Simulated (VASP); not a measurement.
# GdMg2 (Fd-3m) in VASP: a series of runs, part 2 of 2

VASP 6.6.1. The steps go on from the part before.

**3. Single point, PBEsol, collinear spin, antiferromagnetic start**

INCAR reads:

```
SYSTEM = GdMg2
  PREC = Accurate
  ENCUT = 520
  EDIFF = 1E-6
  ISMEAR = -1
  SIGMA = 0.05
  LREAL = .False.
  LASPH = .True.
  NELM = 150
  ALGO = Normal
  ISIF = 2
  LWAVE = .False.
  LCHARG = .False.
  ISPIN = 2
  MAGMOM = 0 0 0 0 7 -7
  LORBIT = 11
  LMAXMIX = 6
  GGA = PS
  NBANDS = 35
```

KPOINTS reads:

```
Automatic mesh
0
Gamma
  5 5 5
  0 0 0
```

POSCAR reads:

```
GdMg2
1.0
    0.0000000000      4.2750000000      4.2750000000
    4.2750000000      0.0000000000      4.2750000000
    4.2750000000      4.2750000000      0.0000000000
Mg Gd
4 2
Direct
    0.1250000000      0.1250000000      0.1250000000
    0.6250000000      0.1250000000      0.1250000000
    0.1250000000      0.1250000000      0.6250000000
    0.1250000000      0.6250000000      0.1250000000
    0.5000000000      0.5000000000      0.5000000000
    0.7500000000      0.7500000000      0.7500000000
```

Potentials or basis: VASP PAW PBE potentials, release 64 (Mg, Gd).

Command:

```
$ cat potpaw_PBE.64/Mg/POTCAR potpaw_PBE.64/Gd/POTCAR > POTCAR
$ mpirun -np 1 vasp_std > vasp.out
```

OUTCAR:

```text
SYSTEM = GdMg2
   PREC = Accurate
   ENCUT = 520
   EDIFF = 1E-6
   ISMEAR = -1
   LREAL = .False.
   LASPH = .True.
   NELM = 150
   ISIF = 2
   ISPIN = 2
   LORBIT = 11
   GGA = PS

 ion  position               nearest neighbor table
   1  0.125  0.125  0.125-   2 3.02   3 3.02   4 3.02   3 3.02   4 3.02   2 3.02   6 3.54   5 3.54
                             6 3.54   5 3.54   6 3.54   5 3.54
   2  0.625  0.125  0.125-   1 3.02   3 3.02   4 3.02   1 3.02   3 3.02   4 3.02   5 3.54   6 3.54
                             5 3.54   6 3.54   6 3.54   5 3.54
   3  0.125  0.125  0.625-   1 3.02   1 3.02   2 3.02   4 3.02   4 3.02   2 3.02   6 3.54   5 3.54
                             6 3.54   5 3.54   6 3.54   5 3.54
   4  0.125  0.625  0.125-   1 3.02   3 3.02   1 3.02   2 3.02   3 3.02   2 3.02   6 3.54   5 3.54
[... 978 lines left out ...]
      3.20625      1.06875      3.20625         0.000000      0.000000      0.000000
      4.27500      4.27500      4.27500        -0.000000     -0.000000     -0.000000
      6.41250      6.41250      6.41250         0.000000      0.000000      0.000000
 -----------------------------------------------------------------------------------
    total drift:                               -0.000000     -0.000000     -0.000000

  FREE ENERGIE OF THE ION-ELECTRON SYSTEM (eV)
  ---------------------------------------------------
  free  energy   TOTEN  =       -31.4522919920 eV

  energy  without entropy=      -31.3864778448  energy(sigma->0) =      -31.41938492

 total charge

# of ion       s       p       d       f       tot
--------------------------------------------------
    1        0.219   0.144   0.011   0.000   0.374
    2        0.219   0.144   0.011   0.000   0.374
    3        0.219   0.144   0.011   0.000   0.374
    4        0.219   0.144   0.011   0.000   0.374
    5        2.051   5.563   0.496   7.042  15.152
    6        2.051   5.563   0.496   7.042  15.152
--------------------------------------------------
tot          4.977  11.704   1.035  14.084  31.800

 magnetization (x)

# of ion       s       p       d       f       tot
--------------------------------------------------
    1        0.000   0.000   0.000   0.000   0.000
    2        0.000   0.000   0.000   0.000   0.000
    3        0.000   0.000   0.000   0.000   0.000
    4        0.000   0.000   0.000   0.000   0.000
    5        0.006  -0.067   0.149   6.754   6.842
    6       -0.006   0.067  -0.149  -6.754  -6.842
--------------------------------------------------
tot          0.000   0.000  -0.000   0.000   0.000
```

OSZICAR:

```text
N       E                     dE             d eps       ncg     rms          rms(c)
DAV:   1     0.350421673314E+03    0.35042E+03   -0.14341E+04  1880   0.506E+03
DAV:   2     0.818929605474E+02   -0.26853E+03   -0.23648E+03  2131   0.483E+02
[... 33 lines left out ...]
DAV:  36    -0.314525239718E+02    0.15973E-03   -0.37005E-05  2141   0.147E-01    0.403E-01
DAV:  37    -0.314523606051E+02    0.16337E-03   -0.10769E-04  2000   0.240E-01    0.247E-01
DAV:  38    -0.314522811500E+02    0.79455E-04   -0.18911E-04  2224   0.326E-01    0.183E-01
DAV:  39    -0.314522891351E+02   -0.79851E-05   -0.91572E-05  2760   0.637E-02    0.165E-01
DAV:  40    -0.314522923920E+02   -0.32569E-05   -0.13738E-05  2089   0.664E-02    0.235E-01
DAV:  41    -0.314522919920E+02    0.40008E-06   -0.82520E-07   983   0.138E-02
   1 F= -.31452292E+02 E0= -.31419385E+02  d E =-.658141E-01  mag=    -0.0000
```

stdout:

```text
POSCAR found type information on POSCAR MgGd
 POSCAR found :  2 types and       6 ions
 scaLAPACK will be used
 -----------------------------------------------------------------------------
|                                                                             |
|                                                                             |
|     You enforced a specific xc type in the INCAR file but a different       |
|     I HOPE YOU KNOW WHAT YOU ARE DOING!                                     |
|                                                                             |
 -----------------------------------------------------------------------------

 LDA part: xc-table for (Slater+PW92), standard interpolation
 POSCAR, INCAR and KPOINTS ok, starting setup
 FFT: planning ... GRIDC
 FFT: planning ... GRID_SOFT
 FFT: planning ... GRID
 WAVECAR not read
 entering main loop
```

Run time: 5.4 min. Hardware: 1 thread of Intel Xeon 6975P-C (Granite Rapids), shared host; peak memory 0.46 GiB.

Results:

- Free energy: -31.4523 eV
- Pressure: -0.6 GPa
- Band gap on the k mesh: zero (filled and empty bands overlap)
- Net moment: 0.00 μB per cell
- Site moments: Mg +0.00; Gd +6.84, -6.84 μB
- Valence electrons inside the program's atomic spheres: Mg 0.37; Gd 15.15

Levels at points of the mesh, in eV from the Fermi level:
Spin up:
```tsv
k point	band 19	band 20	band 21	band 22	band 23	band 24	band 25	band 26
(0.00, 0.00, 0.00)	-0.82	-0.82	-0.78	-0.78	-0.62	-0.62	-0.62	0.44
```
Spin down:
```csv
k point,band 18,band 19,band 20,band 21,band 22,band 23,band 24,band 25,band 26,band 27
"(0.00, 0.00, 0.00)",-0.82,-0.82,-0.82,-0.78,-0.78,-0.62,-0.62,-0.62,0.44,0.48
```

Caveat: the PAW data sets were made with another functional, which shifts forces and pressure a little; spin-orbit coupling is left out, which moves the levels of the heavy elements; semilocal functionals describe open f shells poorly, which spoils levels, moments and volumes.

**4. Single point, PBEsol, collinear spin, ferromagnetic start**

INCAR reads:

```
ALGO = Normal ; EDIFF = 1E-7
ENCUT = 520 ; GGA = PS
ISIF = 2 ; ISMEAR = -1
ISPIN = 2 ; LASPH = T
LCHARG = T ; LELF = T
LMAXMIX = 6 ; LORBIT = 11
LREAL = F ; LVHAR = T
LWAVE = F ; MAGMOM = 0 0 0 0 2.8 2.8
NBANDS = 35 ; NELM = 150
PREC = Accurate ; SIGMA = 0.05
```

KPOINTS reads:

```
k-points
0
Gamma
  5 5 5
```

POSCAR is that of step 3.

Command:

```
$ cat potpaw_PBE.64/Mg/POTCAR potpaw_PBE.64/Gd/POTCAR > POTCAR
$ mpirun -np 1 vasp_std > vasp.out
```

Wall time 7 min (1 thread of Intel Xeon 6975P-C (Granite Rapids), shared host); peak memory 0.46 GiB.

It converged, with:

```
Free energy                                           : -31.4600 eV
Pressure                                              : -0.5 GPa
Net moment                                            : 15.19 μB per cell
Site moments                                          : Mg +0.00; Gd +6.93 μB
Valence electrons inside the program's atomic spheres : Mg 0.37; Gd 15.14
```

Levels at points of the mesh, in eV from the Fermi level:
Spin up:
| k point | band 28 | band 29 | band 30 | band 31 | band 32 | band 33 |
| --- | --- | --- | --- | --- | --- | --- |
| (0.00, 0.00, 0.00) | -0.92 | -0.92 | -0.87 | -0.87 | -0.87 | 1.01 |
Spin down:
| k point | band 11 | band 12 | band 13 | band 14 | band 15 | band 16 | band 17 | band 18 |
| --- | --- | --- | --- | --- | --- | --- | --- | --- |
| (0.00, 0.00, 0.00) | -0.51 | -0.51 | -0.51 | -0.48 | -0.48 | -0.48 | -0.44 | -0.44 |

Caveat: the PAW data sets were made with another functional, which shifts forces and pressure a little; spin-orbit coupling is left out, which moves the levels of the heavy elements; semilocal functionals describe open f shells poorly, which spoils levels, moments and volumes.
